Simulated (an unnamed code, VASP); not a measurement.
**Cross-check of AlCu between VASP and the unnamed code**

Aim: how closely do two programs agree when they are given the same cell, functional and k mesh? The cell is taken from a series of runs on this material, whose earlier steps may have relaxed, scaled, displaced or heated it; both programs get it as it stands.

Calculated with the unnamed code; plane waves, with VASP 6.6.1 beside it; PBEsol.

## Step 1: Starting point

It takes space group P2/m (No. 10, monoclinic). The conventional cell has a = 4.179 Å, b = 2.955 Å, c = 4.179 Å, α = 90.00°, β = 90.00°, γ = 90.00°. Al has 8 Cu at 2.53 to 2.59 Å and 1 Al at 2.79 Å nearest. Nearest to Cu lie 8 Al at 2.53 to 2.59 Å and 2 Cu at 2.73 to 2.81 Å. Farther neighbours are not listed.

Coordinates:

```xyz
4
Lattice="-2.9551 0.0000 0.0000 0.0000 -2.9551 -2.9551 0.0000 -2.9551 2.9551" Properties=species:S:1:pos:R:3 pbc="T T T"
Al    0.0000   -3.0397    0.0578
Al    0.0000   -5.8256   -0.0578
Cu   -1.4776   -1.3986    1.3620
Cu   -1.4776   -1.5565   -1.3620
```

## Step 2: VASP: relaxation of cell and atoms, PBEsol

The relaxed volume is the usual yardstick between codes: in a stiff, nearly cubic crystal its relative difference is about their pressure difference at one cell divided by the bulk modulus.

Lines of VASP's logs that name or quote its potential files are left out.

File INCAR:

```
SYSTEM = AlCu
PREC = Accurate
ENCUT = 600
EDIFF = 1E-07
NELM = 120
ISMEAR = 1
SIGMA = 0.15
LREAL = .FALSE.
ALGO = Normal
GGA = PS
NBANDS = 20
LASPH = .TRUE.
LORBIT = 11
LWAVE = .FALSE.
LCHARG = .FALSE.
ISIF = 3
IBRION = 2
NSW = 80
EDIFFG = -0.005
GGA_COMPAT = .FALSE.
NELMIN = 4
KPAR = 2
```

File POSCAR:

```
AlCu
1.0
   -2.9551050000      0.0000000000      0.0000000000
    0.0000000000     -2.9551050000     -2.9551050000
    0.0000000000     -2.9551050000      2.9551050000
Al Cu
2 2
Direct
    0.0000000000      0.5045323263      0.5241035429
    0.0000000000      0.9954673353      0.9758964571
    0.4999998308      0.0061908122      0.4670773120
    0.4999998308      0.4938091878      0.0329226880
```

File KPOINTS:

```
Automatic mesh
0
Gamma
14 10 10
0 0 0
```

Potentials, in the order of the species: Al and Cu (PBE family, release 64).

Run with:

```sh
$ mpirun -np 2 vasp_std
```

Numbers of over 12 decimals in the logs are rounded to 6 here.

Output:

```text
[banner, memory and clock lines left out]
running    2 mpi-ranks, on    1 nodes
 distrk:  each k-point on    1 cores,    2 groups
 distr:  one band on    1 cores,    1 groups

 POSCAR found type information on POSCAR AlCu
 POSCAR found :  2 types and       4 ions
|                                                                             |
|               ----> ADVICE to this user running VASP <----                  |
|                                                                             |
|     You enforced a specific xc type in the INCAR file but a different       |
|     [... a line on the potential file left out ...]
|     I HOPE YOU KNOW WHAT YOU ARE DOING!                                     |
|                                                                             |

 LDA part: xc-table for (Slater+PW92), standard interpolation
 POSCAR, INCAR and KPOINTS ok, starting setup
 FFT: planning ... GRIDC
 FFT: planning ... GRID_SOFT
 FFT: planning ... GRID
 WAVECAR not read
 entering main loop
       N       E                     dE             d eps       ncg     rms          rms(c)
DAV:   1     0.173162717439E+03    0.17316E+03   -0.13142E+04 16704   0.206E+03
DAV:   2    -0.117808870118E+02   -0.18494E+03   -0.17761E+03 16660   0.331E+02
DAV:   3    -0.215158708385E+02   -0.97350E+01   -0.92631E+01 19752   0.103E+02
DAV:   4    -0.217740569336E+02   -0.25819E+00   -0.25743E+00 25800   0.149E+01
DAV:   5    -0.217767664639E+02   -0.27095E-02   -0.27090E-02 23396   0.152E+00    0.185E+01
DAV:   6    -0.229726748429E+02   -0.11959E+01   -0.73205E+01 18840   0.240E+02    0.144E+01
DAV:   7    -0.175402794676E+02    0.54324E+01   -0.17946E+01 19408   0.112E+02    0.212E+00
DAV:   8    -0.174539633296E+02    0.86316E-01   -0.13035E+00 26316   0.231E+01    0.124E+00
DAV:   9    -0.174257108495E+02    0.28252E-01   -0.63461E-02 26484   0.502E+00    0.230E-01
DAV:  10    -0.174257534147E+02   -0.42565E-04   -0.12400E-03 26280   0.539E-01    0.185E-01
DAV:  11    -0.174251378023E+02    0.61561E-03   -0.19956E-03 21408   0.129E+00    0.293E-02
DAV:  12    -0.174251466860E+02   -0.88837E-05   -0.11118E-04 19660   0.962E-02    0.400E-03
DAV:  13    -0.174251478941E+02   -0.12081E-05   -0.44418E-06 27916   0.393E-02    0.672E-03
DAV:  14    -0.174251472330E+02    0.66106E-06   -0.95872E-07 19488   0.277E-02    0.312E-03
DAV:  15    -0.174251471604E+02    0.72615E-07   -0.96390E-08 11272   0.847E-03
   1 F= -.17425147E+02 E0= -.17424722E+02  d E =-.174251E+02
[... from here on, the cycles between the ionic steps are left out ...]
   2 F= -.17434131E+02 E0= -.17433560E+02  d E =-.898429E-02
   3 F= -.17438906E+02 E0= -.17438639E+02  d E =-.137589E-01
  26 F= -.17562652E+02 E0= -.17562777E+02  d E =-.553860E-03
  27 F= -.17562844E+02 E0= -.17562902E+02  d E =-.745264E-03
  28 F= -.17562846E+02 E0= -.17562916E+02  d E =-.747307E-03
  29 F= -.17562846E+02 E0= -.17562914E+02  d E =-.748046E-03
  30 F= -.17562887E+02 E0= -.17562960E+02  d E =-.401946E-04
  31 F= -.17562900E+02 E0= -.17562980E+02  d E =-.539060E-04
  32 F= -.17562932E+02 E0= -.17563009E+02  d E =-.318987E-04
  33 F= -.17562934E+02 E0= -.17563007E+02  d E =-.334044E-04
  34 F= -.17562937E+02 E0= -.17563012E+02  d E =-.368102E-04
  35 F= -.17562938E+02 E0= -.17563013E+02  d E =-.374748E-04
  36 F= -.17562938E+02 E0= -.17563013E+02  d E =-.374419E-04
 curvature:  -1.20 expect dE=-0.204E-04 dE for cont linesearch -0.162E-07
 trial: gam= 0.36609 g(F)=  0.593E-05 g(S)=  0.111E-04 ort =-0.999E-06 (trialstep = 0.110E+01)
 search vector abs. value=  0.262E-04
 bond charge predicted
       N       E                     dE             d eps       ncg     rms          rms(c)
DAV:   1    -0.175629615884E+02   -0.23923E-04   -0.51529E-03 19016   0.517E-01    0.281E-02
DAV:   2    -0.175629602530E+02    0.13354E-05   -0.12679E-04 26076   0.209E-01    0.179E-02
DAV:   3    -0.175629555872E+02    0.46658E-05   -0.19636E-05 19820   0.123E-01    0.117E-02
DAV:   4    -0.175629528703E+02    0.27168E-05   -0.49560E-06 26356   0.504E-02    0.103E-03
DAV:   5    -0.175629528808E+02   -0.10438E-07   -0.34002E-07 16016   0.603E-03
  37 F= -.17562953E+02 E0= -.17563022E+02  d E =-.152159E-04
 trial-energy change:   -0.000015  1 .order   -0.000015   -0.000018   -0.000012
 step:   3.1646(harm=  3.1646)  dis= 0.00184  next Energy=   -17.562964 (dE=-0.264E-04)
 reached required accuracy - stopping structural energy minimisation
```

Hardware: 2 MPI ranks of AMD EPYC 9R05 (Zen 5), shared host.

Parts of OUTCAR (step 2):

```text
ion  position               nearest neighbor table
   1  0.000  0.505  0.524-   4 2.53   4 2.53   3 2.56   3 2.56   3 2.58   3 2.58   4 2.59   4 2.59
                             2 2.79   2 2.84   2 3.08   2 3.13
   2  0.000  0.995  0.976-   3 2.53   3 2.53   4 2.56   4 2.56   4 2.58   4 2.58   3 2.59   3 2.59
                             1 2.79   1 2.84   1 3.08   1 3.13
   3  0.500  0.006  0.467-   2 2.53   2 2.53   1 2.56   1 2.56   1 2.58   1 2.58   2 2.59   2 2.59
                             4 2.73
   4  0.500  0.494  0.033-   1 2.53   1 2.53   2 2.56   2 2.56   2 2.58   2 2.58   1 2.59   1 2.59
                             3 2.73

  LATTYP: Found a simple tetragonal cell.
 ALAT       =     4.1791495692
 C/A-ratio  =     0.7071067812

 Subroutine GETGRP returns: Found  4 space group operations
 (whereof  2 operations were pure point group operations)

The static configuration has the point symmetry C_1h.
 The point group associated with its full space group is C_2h.

 Found    416 irreducible k-points:

   k-points           NKPTS =    416   k-points in BZ     NKDIM =    416   number of bands    NBANDS=     20

   dimension x,y,z NGX =    24 NGY =   36 NGZ =   36
   dimension x,y,z NGXF=    48 NGYF=   72 NGZF=   72

   ENCUT  =  600.0 eV  44.10 Ry    6.64 a.u.   5.90  8.35  8.35*2*pi/ulx,y,z

   NELECT =      28.0000    total number of electrons

 k-points in reciprocal lattice and weights: Automatic mesh
   0.00000000  0.00000000  0.00000000       0.001
   0.07142857  0.00000000  0.00000000       0.001
   0.14285714  0.00000000  0.00000000       0.001
   0.21428571  0.00000000  0.00000000       0.001
   0.28571429  0.00000000  0.00000000       0.001
   0.35714286  0.00000000  0.00000000       0.001
   0.42857143  0.00000000  0.00000000       0.001
   0.50000000  0.00000000  0.00000000       0.001
   0.00000000  0.10000000  0.00000000       0.001
[...]
0.42857143  0.50000000  0.50000000       0.001
   0.50000000  0.50000000  0.50000000       0.001

 average (electrostatic) potential at core
       1 -71.3010       2 -71.3010       3 -63.0747       4 -63.0747

 E-fermi :   9.2353

 k-point     1 :       0.0000    0.0000    0.0000
  band No.  band energies     occupation
    ...
     11       5.5526      2.00000
     12       5.6327      2.00000
     13       5.9352      2.00000
     14       7.2605      2.00000
     15       8.6708      2.00000
     16      12.4985      0.00000
     17      12.8850      0.00000
     18      14.5582      0.00000
     19      15.1463      0.00000
     20      16.3452      0.00000

 k-point     2 :       0.0714    0.0000    0.0000
  band No.  band energies     occupation
    ...
     11       5.6204      2.00000
     12       5.7877      2.00000
     13       6.0841      2.00000
     14       7.3319      2.00000
     15       8.7082      2.00001
     16      12.6157      0.00000
     17      12.9899      0.00000
     18      14.2731      0.00000
     19      14.6177      0.00000
     20      16.3019      0.00000

 k-point     3 :       0.1429    0.0000    0.0000
  band No.  band energies     occupation
    ...
     11       5.6066      2.00000
     12       6.3544      2.00000
     13       6.4575      2.00000
     14       7.5352      2.00000
     15       8.8246      2.00075
     16      12.4646      0.00000
     17      12.9596      0.00000
     18      13.2969      0.00000
     19      14.7868      0.00000
     20      16.4997      0.00000

  Total        0.0086196     -0.0108092     -0.0077007      0.0000000      0.0055211      0.0000000
  in kB        0.2657366     -0.3332386     -0.2374067      0.0000000      0.1702097      0.0000000
  external PRESSURE =      -0.1016362 kB  Pullay stress =       0.0000000 kB

  energy-cutoff  :      600.00
  volume of cell :       51.97
      direct lattice vectors                 reciprocal lattice vectors
    -2.728911033  0.000000000  0.000000000    -0.366446538  0.000000000  0.000000000
     0.000000000 -3.022930134 -3.021912388     0.000000000 -0.165410799 -0.165449770
     0.000000000 -3.150830517  3.150088361     0.000000000 -0.158680293  0.158733735

 POSITION                                       TOTAL-FORCE (eV/Angst)
 -----------------------------------------------------------------------------------
      0.00000     -3.25549      0.23066         0.000000      0.003769     -0.000873
      0.00000     -6.00515     -0.03839         0.000000     -0.003769      0.000873
     -1.36446     -1.36846      1.36539         0.000000      0.003278      0.003346
     -1.36446     -1.71842     -1.30131         0.000000     -0.003278     -0.003346
 -----------------------------------------------------------------------------------
    total drift:                               -0.000176      0.000220      0.000219

  FREE ENERGIE OF THE ION-ELECTRON SYSTEM (eV)
  ---------------------------------------------------
  free  energy   TOTEN  =       -17.5629528808 eV

  energy  without entropy=      -17.5631589991  energy(sigma->0) =      -17.56302159

 reached required accuracy - stopping structural energy minimisation

 total charge
# of ion       s       p       d       tot
------------------------------------------
    1        0.384   0.396   0.000   0.780
    2        0.384   0.396   0.000   0.780
    3        0.469   0.475   9.138  10.081
    4        0.469   0.475   9.138  10.081
--------------------------------------------------
tot          1.705   1.742  18.275  21.722

[... 3 further parts left out ...]
```

(Part 1 of 2 ends here.)

[Lines on the potential files, build, host, timing and source positions are cut from VASP's logs without a mark.]

[Logs are printed without paths, hosts, clocks, repeated set-up lines and the standing remarks that a program may print on its own settings, such as how far it seeks lower states.]

[Hosts, paths, dates, database ids (printed as entryN), source tags and the programs' standing remarks are cut or masked in the printed files.]

[VASP runs that did not converge can be left out without a line of their own.]
